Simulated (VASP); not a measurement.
CuPt, 2 atoms in the cell. The structure is trigonal, space group R-3m (No. 166). Conventional cell: a = 2.725 Å, b = 2.725 Å, c = 12.733 Å, α = 90.00°, β = 90.00°, γ = 120.00°. Around Pt (site symmetry -3m) lie 6 Cu at 2.64 Å and 6 Pt at 2.72 Å. Cu (site symmetry -3m) is surrounded by 6 Pt at 2.64 Å and 6 Cu at 2.72 Å. The cell comes from a database or a generator and needn't be the stable form of this composition.

```yaml
Program: VASP 6.6.1
Task: single point
Functional: PBE
Potentials_or_basis: VASP PAW PBE potentials, release 64 (Pt, Cu)
Cutoff: 520 eV
k_mesh: 11 × 11 × 11
Occupations: fermi-dirac, width 0.05 eV
Spin: no spin polarisation
Further_INCAR_settings: ALGO = Normal; EDIFF = 1e-07; NBANDS = 18
```

Potentials or basis: VASP PAW PBE potentials, release 64 (Pt, Cu).

Command:

```sh
$ cat potpaw_PBE.64/Pt/POTCAR potpaw_PBE.64/Cu/POTCAR > POTCAR
$ mpirun -np 1 vasp_std > vasp.out
```

Hardware: 1 thread of Intel(R) Xeon(R) Platinum 8488C (Sapphire Rapids), with other jobs on the host.

Task: Estimate the wall time of this run.

Result: It took 2.5 min on 1 thread of Intel(R) Xeon(R) Platinum 8488C (Sapphire Rapids), with other jobs on the host, peak memory 0.25 GiB. Counts: scf iterations 14, k points 146.
